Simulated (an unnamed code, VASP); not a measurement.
## Cross-check of ScCu between VASP and the unnamed code

Aim: how closely do two programs agree when they are given the same cell, functional and k mesh? The cell is taken from a series of runs on this material, whose earlier steps may have relaxed, scaled, displaced or heated it; both programs get it as it stands.

Calculated with the unnamed code; plane waves, with VASP 6.6.1 beside it; PBE.

**1. Set-up**

Symmetry: Pm-3m, No. 221, cubic system. The conventional cell has a = 3.256 Å, b = 3.256 Å, c = 3.256 Å, α = 90.00°, β = 90.00°, γ = 90.00°. Nearest to Sc lie 8 Cu at 2.82 Å. Cu has 8 Sc at 2.82 Å nearest. Farther neighbours are not listed.

**2. The unnamed code: single point, PBE**

The unnamed code runs on its default PAW (the set named soft_2) files.

With cell and atoms fixed, the geometry can't cause a difference; cores, projectors, grids and the points listed under the comparison can.

Input file input.yaml:

```yaml
crystal:
  lattice:
    - [3.256, 0.0, 0.0]
    - [0.0, 3.256, 0.0]
    - [0.0, 0.0, 3.256]
  atoms:
    - { symbol: Sc, position: [0.5, 0.5, 0.5] }
    - { symbol: Cu, position: [0.0, 0.0, 0.0], spin: 0.164 }
magnetization:
  spin_polarized: true
  initial_magnetization: 0.164
  spin_locking: { lock_magnetization: hard }
kpoints:
  mp_grid: { grid: [7, 7, 7] }
hamiltonian:
  xc: pbe
scf:
  occupations: { method: fermi_dirac, width: 0.1 }
  max_iter: 120
  convergence: { dr2_threshold: 1.0e-08 }
basis:
  ecutwfc: 420.0
```

Command:

```bash
> dft run input.yaml --threads 1 --pin off --max-ram 2048MiB --backend cpu --events-out ev --progress --plain --runs-dir out
```

Numbers of over 12 decimals in the logs are rounded to 6 here.

Output:

```text
Engine: dft, x86_64-unknown-linux-gnu
Pseudopotentials: kind: paw
Pseudopotential: Sc, paw, valence charge 11, recommended cutoff 420 eV (normal), Sc.paw
Pseudopotential: Cu, paw, valence charge 19, recommended cutoff 420 eV (normal), Cu.paw
Functional definition: PBE
  parameter kappa = 0.804
  parameter beta = 0.066725
  exchange = pbe_x(kappa = kappa, mu = beta*pi^2/3)
  correlation = pbe_c(beta = beta)
Crystal: 2 atoms, lattice volume = 34.519 Å³
Basis set: ecut = 420 eV, 691 PW (Γ)
Bands: 20, of which v1, the nominal top of the filled ones, is band 15 counted from 1 (14 counted from 0)
Symmetry: 48 space group operations
Space group: Pm-3m (ITA 221), of the structure as read, at distance tolerance 3.3e-5 Å
Magnetic group: BNS 221.92 (UNI 1594), of the structure as read, at distance tolerance 3.3e-5 Å
k-points: 20 of 343
Non-local potential: Sc, projectors of the file, l = 0: 3, l = 1: 2, l = 2: 3, l = 3: 1
Non-local potential: Cu, projectors of the file, l = 0: 3, l = 1: 2, l = 2: 3, l = 3: 1
PAW form: soft (Blöchl's): semilocal exchange-correlation on the pseudo side does not see the compensation charge
PAW one-centre angular grid: Sc, 590 points (default); XC on 64 Gauss nodes
PAW one-centre angular grid: Cu, 590 points (default); XC on 64 Gauss nodes
Initial density: superposition of atomic densities (chi_scale 0.1, normalization cell)
Starting moments: Σ|m| = 0.164 μB on 1 of 2 sites
Initial wavefunctions: pseudopotential atomic-orbital guess
Functional: x = pbe(κ = 0.804, μ = 0.219515), c = pbe(β = 0.066725)
SCF iter   1: F=—  HF=-8764.111925 eV  |F-HF|=—  |Δ(HF+E_count)|=         —  Δρ=1.82e-1 (↑1.82e-1 ↓1.79e-1)  dr2=3.41e1  dr2_m=1.13e-3  M=0.164 μB ∫|m|=0.164 μB  β_m=0.30  ethr=3.10e-3  ⟨swp⟩=3.5  Hψ=2932  notcnv=0
preconditioner: auto → none  [metal: Δε(μ)=0.059 eV  Ē_g=4.208 eV  σ=0.100 eV  W_gap=0.15  n_scr=6 (ndim 8)  ℏωp=23.6 eV  f_vac=0.000  D(μ)=2.47/eV (n_scr^D=26)  sad-step TF]
SCF iter   2: F=—  HF=-8763.372657 eV  |F-HF|=—  |Δ(HF+E_count)|=   7.39e-1  Δρ=8.85e-2 (↑6.70e-2 ↓8.85e-2)  dr2=4.83e0  dr2_m=4.01e-2  M=0.164 μB ∫|m|=0.164 μB  β_m=0.26  ethr=3.10e-3  ⟨swp⟩=3.0  Hψ=2283  notcnv=0
SCF iter   3: F=—  HF=-8761.769699 eV  |F-HF|=—  |Δ(HF+E_count)|=    1.60e0  Δρ=2.81e-2 (↑1.52e-2 ↓2.81e-2)  dr2=4.43e-1  dr2_m=2.07e-2  M=0.164 μB ∫|m|=0.164 μB  β_m=0.38  ethr=3.10e-3  ⟨swp⟩=2.0  Hψ=1920  notcnv=0
SCF iter   4: F=—  HF=-8761.610639 eV  |F-HF|=—  |Δ(HF+E_count)|=   1.59e-1  Δρ=2.35e-2 (↑2.35e-2 ↓1.60e-2)  dr2=4.73e-1  dr2_m=4.65e-3  M=0.164 μB ∫|m|=0.164 μB  β_m=0.36  ethr=1.48e-3  ⟨swp⟩=2.8  Hψ=1848  notcnv=0
SCF iter   5: F=—  HF=-8761.560927 eV  |F-HF|=—  |Δ(HF+E_count)|=   4.97e-2  Δρ=9.33e-3 (↑9.33e-3 ↓3.91e-3)  dr2=5.53e-2  dr2_m=2.64e-3  M=0.164 μB ∫|m|=0.164 μB  β_m=0.63  ethr=1.48e-3  ⟨swp⟩=2.0  Hψ=1005  notcnv=0
SCF iter   6: F=—  HF=-8761.558359 eV  |F-HF|=—  |Δ(HF+E_count)|=   2.57e-3  Δρ=5.18e-3 (↑3.28e-3 ↓5.18e-3)  dr2=1.93e-2  dr2_m=2.88e-4  M=0.164 μB ∫|m|=0.164 μB  β_m=0.63  ethr=1.84e-4  ⟨swp⟩=2.1  Hψ=1390  notcnv=0
SCF iter   7: F=—  HF=-8761.557988 eV  |F-HF|=—  |Δ(HF+E_count)|=   3.71e-4  Δρ=3.84e-3 (↑2.78e-3 ↓3.84e-3)  dr2=1.30e-2  dr2_m=9.01e-5  M=0.164 μB ∫|m|=0.164 μB  β_m=0.81  ethr=6.42e-5  ⟨swp⟩=1.0  Hψ=856  notcnv=0
SCF iter   8: F=—  HF=-8761.556811 eV  |F-HF|=—  |Δ(HF+E_count)|=   1.18e-3  Δρ=1.83e-3 (↑1.44e-3 ↓1.83e-3)  dr2=3.33e-3  dr2_m=1.19e-5  M=0.164 μB ∫|m|=0.164 μB  β_m=0.91  ethr=4.33e-5  ⟨swp⟩=1.0  Hψ=800  notcnv=0
SCF iter   9: F=—  HF=-8761.556387 eV  |F-HF|=—  |Δ(HF+E_count)|=   4.24e-4  Δρ=3.92e-4 (↑3.27e-4 ↓3.92e-4)  dr2=1.60e-4  dr2_m=3.30e-7  M=0.164 μB ∫|m|=0.164 μB  β_m=0.95  ethr=1.11e-5  ⟨swp⟩=1.2  Hψ=812  notcnv=0
SCF iter  10: F=—  HF=-8761.556363 eV  |F-HF|=—  |Δ(HF+E_count)|=   2.38e-5  Δρ=2.46e-5 (↑2.41e-5 ↓2.46e-5)  dr2=5.28e-7  dr2_m=5.91e-10  M=0.164 μB ∫|m|=0.164 μB  β_m=0.98  ethr=5.32e-7  ⟨swp⟩=1.5  Hψ=892  notcnv=0
SCF iter  11: F=—  HF=-8761.556370 eV  |F-HF|=—  |Δ(HF+E_count)|=   6.78e-6  Δρ=2.95e-6 (↑2.35e-6 ↓2.95e-6)  dr2=6.51e-9  dr2_m=7.10e-11  M=0.164 μB ∫|m|=0.164 μB  β_m=0.85  ethr=3.33e-11  ⟨swp⟩=2.0  Hψ=2328  notcnv=0
SCF iter  12: F=—  HF=-8761.556370 eV  |F-HF|=—  |Δ(HF+E_count)|=  3.29e-10  Δρ=3.77e-6 (↑3.77e-6 ↓3.67e-6)  dr2=1.24e-8  dr2_m=1.32e-11  M=0.164 μB ∫|m|=0.164 μB  β_m=0.65  ethr=2.17e-11  ⟨swp⟩=2.8  Hψ=1609  notcnv=0
SCF iter  13: F=-8761.556370 eV  HF=-8761.556370 eV  |F-HF|=7.86e-10  |Δ(HF+E_count)|=   1.75e-9  Δρ=1.02e-6 (↑1.02e-6 ↓9.34e-7)  dr2=8.31e-10  dr2_m=4.45e-12  M=0.164 μB ∫|m|=0.164 μB  ethr=2.17e-11  ⟨swp⟩=1.0  Hψ=1967  notcnv=0
SCF 1 converged in 13 iterations: F = -8761.556370 eV  dr2 = 8.31e-10
  greatest PAW one-centre occupation: 1.000 electrons in one spin orbital (limit 2), on the Cu atom at site 1 (counted from 0), in its partial waves of l = 0
SCF converged after 13 iterations
Stability checked in part: among states of this total moment the steps that led to this state did not find it unstable. No probe was made; neither looks for a lower state of another moment (fixed_total_moment; see scf.lower_state_search)
Magnetization: 0.1640 μB (15.0820 up, 14.9180 down)
Absolute magnetization: 0.1643 μB (∫|ρ↑−ρ↓|, with the PAW one-centre terms)
Spin contamination: 0.0001 ħ² per cell (⟨S²⟩ above its minimum at these occupations)
Per-site moments (μB) at R_I (Å): [(0.067377, 1.163159), (0.035302, 1.163159)]
Free energy (F): -8761.556370 eV
Harris-Foulkes:  -8761.556370 eV  (|F-HF|=7.86e-10)
Internal energy: -8761.493241 eV  (E = F + TS)
E sigma→0 (E₀):  -8761.524806 eV
Entropy (-TS):   -0.063129 eV (-31.564 meV/atom)
Fermi energy:    12.634927 (↑ 12.681575, ↓ 12.588279) eV
--- Per-component energies (eV) ---
  E_band       = -579.712567
  E_kinetic    = 560.810980
  E_local      = -5629.093447  (includes V_loc(G=0)·N_el)
  E_nonlocal   = 467.039868
  E_hartree    = 2413.838528
  E_xc         = -194.469199
  E_vxc        = -245.456798  (∫ρ·V_xc dr)
  E_paw        = -2614.337098  (= ΣΔE_a)
  E_vpaw       = -560.687677  (= ΣTr[D̂ρ^β])
  E_aug_tail   = 0.000244  (compensation charges beyond the density's cutoff)
  E_ewald      = -3765.283118
  E_smearing   = -0.063129  (= −TS)
  E_closure    = 0.000000  (closes the sum)
  Σ components = -8761.556370   (vs F -8761.556370, Δ=0.00e0)
```

Run time: 2.3 s. Hardware: 1 thread of Intel Xeon Platinum 8259CL at 2.50GHz (Skylake/Cascade Lake), shared host; peak memory 0.34 GiB.

The column dr2 measures how far the density is from self-consistency, as an energy; F and HF (Harris–Foulkes) agree once it is small.

**3. VASP: single point, PBE**

The same cell, functional, mesh and smearing now go to VASP, with its own data sets.

Lines of VASP's logs that name or quote its potential files are left out.

Input file INCAR:

```
  ALGO = Normal
  EDIFF = 1E-6
  ENCUT = 520
  GGA = PE
  ISIF = 2
  ISMEAR = -1
  ISPIN = 2
  LASPH = True
  LCHARG = False
  LMAXMIX = 4
  LORBIT = 11
  LREAL = False
  LWAVE = False
  MAGMOM = 0 0.164
  NBANDS = 22
  NELM = 150
  NUPDOWN = 0.164
  PREC = Accurate
  SIGMA = 0.1
```

Input file POSCAR:

```
ScCu
1.0
    3.2560000000      0.0000000000      0.0000000000
    0.0000000000      3.2560000000      0.0000000000
    0.0000000000      0.0000000000      3.2560000000
Sc Cu
1 1
Direct
    0.5000000000      0.5000000000      0.5000000000
    0.0000000000      0.0000000000      0.0000000000
```

Input file KPOINTS:

```
k-points
0
Gamma
  7 7 7
```

The projector-augmented-wave data sets are Sc_sv and Cu (PBE family, release 64).

Command:

```bash
> mpirun -np 1 vasp_std > vasp.out
```

Output:

```text
[banner, memory and clock lines left out]
POSCAR found type information on POSCAR ScCu
 POSCAR found :  2 types and       2 ions
 LDA part: xc-table for (Slater+PW92), standard interpolation
 POSCAR, INCAR and KPOINTS ok, starting setup
 FFT: planning ... GRIDC
 FFT: planning ... GRID_SOFT
 FFT: planning ... GRID
 WAVECAR not read
 entering main loop
N       E                     dE             d eps       ncg     rms          rms(c)
DAV:   1     0.202823601874E+03    0.20282E+03   -0.10633E+04  1848   0.131E+03
DAV:   2    -0.259990012986E+01   -0.20542E+03   -0.19767E+03  1760   0.335E+02
DAV:   3    -0.123295053196E+02   -0.97296E+01   -0.94717E+01  2074   0.932E+01
DAV:   4    -0.125037183824E+02   -0.17421E+00   -0.17414E+00  2254   0.132E+01
DAV:   5    -0.125061467789E+02   -0.24284E-02   -0.24284E-02  2270   0.138E+00    0.119E+01
DAV:   6    -0.121305475121E+02    0.37560E+00   -0.15603E+01  2138   0.800E+01    0.748E+00
DAV:   7    -0.105771930595E+02    0.15534E+01   -0.42136E+00  2218   0.373E+01    0.153E+00
DAV:   8    -0.105451862788E+02    0.32007E-01   -0.16327E-01  2776   0.344E+00    0.102E+00
DAV:   9    -0.105426544451E+02    0.25318E-02   -0.10974E-01  2350   0.660E+00    0.772E-01
DAV:  10    -0.105306788997E+02    0.11976E-01   -0.31991E-02  2378   0.345E+00    0.503E-02
DAV:  11    -0.105307722469E+02   -0.93347E-04   -0.59716E-04  2250   0.198E-01    0.399E-02
DAV:  12    -0.105307508747E+02    0.21372E-04   -0.46539E-05  2360   0.126E-01    0.122E-02
DAV:  13    -0.105307470185E+02    0.38562E-05   -0.10756E-05  2852   0.426E-02    0.211E-03
DAV:  14    -0.105307473462E+02   -0.32778E-06   -0.98274E-07  1110   0.895E-03
   1 F= -.10530747E+02 E0= -.10498907E+02  d E =-.636808E-01  mag=     0.1640
```

From OUTCAR (step 3):

```text
 ion  position               nearest neighbor table
   1  0.500  0.500  0.500-   2 2.82   2 2.82   2 2.82   2 2.82   2 2.82   2 2.82   2 2.82   2 2.82

   2  0.000  0.000  0.000-   1 2.82   1 2.82   1 2.82   1 2.82   1 2.82   1 2.82   1 2.82   1 2.82

The overall configuration has the point symmetry O_h .

----------------------------------------------------------------------------------------

  volume of cell :      34.5186

  direct lattice vectors                    reciprocal lattice vectors
     3.256000000  0.000000000  0.000000000     0.307125307  0.000000000  0.000000000
     0.000000000  3.256000000  0.000000000     0.000000000  0.307125307  0.000000000
     0.000000000  0.000000000  3.256000000     0.000000000  0.000000000  0.307125307

 Following reciprocal coordinates:
            Coordinates               Weight
  0.000000  0.000000  0.000000      1.000000
  0.142857  0.000000  0.000000      6.000000
  0.285714  0.000000  0.000000      6.000000
  0.428571  0.000000  0.000000      6.000000
  0.142857  0.142857  0.000000     12.000000
  0.285714  0.142857  0.000000     24.000000
  0.428571  0.142857  0.000000     24.000000
  0.285714  0.285714  0.000000     12.000000
  0.428571  0.285714  0.000000     24.000000
  0.428571  0.428571  0.000000     12.000000
  0.142857  0.142857  0.142857      8.000000
  0.285714  0.142857  0.142857     24.000000
  0.428571  0.142857  0.142857     24.000000
  0.285714  0.285714  0.142857     24.000000
  0.428571  0.285714  0.142857     48.000000
  0.428571  0.428571  0.142857     24.000000
  0.285714  0.285714  0.285714      8.000000
[...]
3     -22.6909      1.00000
      4     -22.6877      1.00000
      5       0.2775      1.00000
      6       2.0332      1.00000
      7       2.0971      1.00000
      8       2.3738      1.00000
      9       2.3979      1.00000
     10       2.4929      1.00000
     11       5.5452      0.30734
     12       6.1376      0.00118
     13       7.2122      0.00000
     14       7.3132      0.00000
     15       8.1852      0.00000
     16      10.5763      0.00000
     17      13.3767      0.00000
     18      13.6293      0.00000
     19      18.7135      0.00000
     20      19.3923      0.00000
     21      20.9307      0.00000
     22      21.0033      0.00000

 k-point    13 :       0.4286    0.1429    0.1429
  band No.  band energies     occupation
      1     -44.1161      1.00000
      2     -22.8703      1.00000
      3     -22.6830      1.00000
      4     -22.6806      1.00000
      5       1.2835      1.00000
      6       2.0379      1.00000
      7       2.1354      1.00000
      8       2.3157      1.00000
      9       2.4568      1.00000
     10       2.8197      1.00000
     11       4.0835      1.00000
     12       6.2702      0.00032
     13       6.6217      0.00001
     14       7.5754      0.00000
     15       8.3172      0.00000
     16       9.8604      0.00000
     17      14.5393      0.00000
     18      14.9090      0.00000
     19      17.1280      0.00000
     20      17.5031      0.00000
     21      20.7107      0.00000
     22      20.8982      0.00000

 k-point    14 :       0.2857    0.2857    0.1429
  band No.  band energies     occupation
      1     -44.1145      1.00000
      2     -22.7864      1.00000
      3     -22.7791      1.00000
      4     -22.6799      1.00000
      5       0.9576      1.00000
      6       2.0296      1.00000
      7       2.2852      1.00000
      8       2.3384      1.00000
      9       2.3574      1.00000
     10       2.4223      1.00000
     11       5.6728      0.11022
     12       5.8878      0.01422
     13       7.0294      0.00000
     14       7.5096      0.00000
     15       7.9337      0.00000
     16      10.8450      0.00000
     17      12.0751      0.00000
     18      14.2333      0.00000
     19      16.7332      0.00000
     20      19.5789      0.00000
     21      19.8615      0.00000
     22      21.1336      0.00000

 k-point    15 :       0.4286    0.2857    0.1429
  band No.  band energies     occupation
      1     -44.1075      1.00000
      2     -22.8565      1.00000
      3     -22.7732      1.00000
      4     -22.6725      1.00000
      5       1.5530      1.00000
      6       1.8934      1.00000
      7       2.2422      1.00000
      8       2.3072      1.00000
      9       2.4124      1.00000
     10       3.0621      1.00000
     11       4.5797      0.99986
     12       5.9802      0.00570
     13       6.8626      0.00000
     14       8.0051      0.00000
     15       8.1696      0.00000
     16       9.9741      0.00000
     17      12.6593      0.00000
     18      14.7569      0.00000
     19      15.1846      0.00000
     20      17.9498      0.00000
     21      19.5543      0.00000
     22      22.2954      0.00000

------------------------ aborting loop because EDIFF is reached ----------------------------------------

  FORCE on cell =-STRESS in cart. coord.  units (eV):
  Direction    XX          YY          ZZ          XY          YZ          ZX
  --------------------------------------------------------------------------------------
  augment   123.74164   123.74164   123.74164     0.00000    -0.00000     0.00000
  -------------------------------------------------------------------------------------
  Total        0.1895122      0.1895122      0.1895122     -0.0000000     -0.0000000      0.0000000
  in kB        8.7961903      8.7961903      8.7961903     -0.0000000     -0.0000000      0.0000000
  external PRESSURE =       8.7961903 kB  Pullay stress =       0.0000000 kB

 VOLUME and BASIS-vectors are now :
 -----------------------------------------------------------------------------
  energy-cutoff  :      520.00
  volume of cell :       34.52
      direct lattice vectors                 reciprocal lattice vectors
     3.256000000  0.000000000  0.000000000     0.307125307  0.000000000  0.000000000
     0.000000000  3.256000000  0.000000000     0.000000000  0.307125307  0.000000000
     0.000000000  0.000000000  3.256000000     0.000000000  0.000000000  0.307125307

 POSITION                                       TOTAL-FORCE (eV/Angst)
 -----------------------------------------------------------------------------------
      1.62800      1.62800      1.62800         0.000000      0.000000      0.000000
      0.00000      0.00000      0.00000         0.000000      0.000000      0.000000
 -----------------------------------------------------------------------------------
    total drift:                                0.000000      0.000000     -0.000000

  FREE ENERGIE OF THE ION-ELECTRON SYSTEM (eV)
  ---------------------------------------------------
  free  energy   TOTEN  =       -10.5307473462 eV

  energy  without entropy=      -10.4670665371  energy(sigma->0) =      -10.49890694

 total charge
# of ion       s       p       d       tot
------------------------------------------
    1        2.251   6.148   0.997   9.396
    2        0.532   0.341   9.097   9.970
--------------------------------------------------
tot          2.783   6.489  10.094  19.366

 magnetization (x)
# of ion       s       p       d       tot
------------------------------------------
    1        0.004   0.008   0.064   0.076
    2        0.001   0.015   0.014   0.030
--------------------------------------------------
tot          0.005   0.023   0.077   0.105

[... 5 further parts left out ...]
```

The run ends at a pressure of 0.88 GPa.

**4. Comparison**

Known differences besides the potentials themselves: the data sets hold 30 valence electrons in the unnamed code (on its default PAW (the set named soft_2) files) and 22 in VASP; the cutoff is 420 eV in the unnamed code and 520 eV in VASP; site moments are counted in spheres of each program's own size. Total energies have different zeros and are not compared.

The two programs side by side:

| quantity | unnamed code | VASP | difference |
| --- | --- | --- | --- |
| total moment, fixed by the input (μB) | 0.16 | 0.16 | 0.00 |
| moment on Sc1 (μB) | 0.07 | 0.08 | -0.01 |

**5. Summary of results**

```json
{"difference in moment on Sc1 (single point, PBE)": "-0.0090 μB"}
```

The difference in moment on Sc1 is -0.0090 μB (single point, PBE). The data sets hold unlike numbers of valence electrons (30 in the unnamed code and 22 in VASP), so part of the differences may come from the potentials. How closely two codes agree says nothing of how well the functional describes the real material.

[Lines on the potential files, build, host, timing and source positions are cut from VASP's logs without a mark.]

[Logs are printed without paths, hosts, clocks, repeated set-up lines and the standing remarks that a program may print on its own settings, such as how far it seeks lower states.]

[Hosts, paths, dates, database ids (printed as entryN), source tags and the programs' standing remarks are cut or masked in the printed files.]

[VASP runs that did not converge can be left out without a line of their own.]
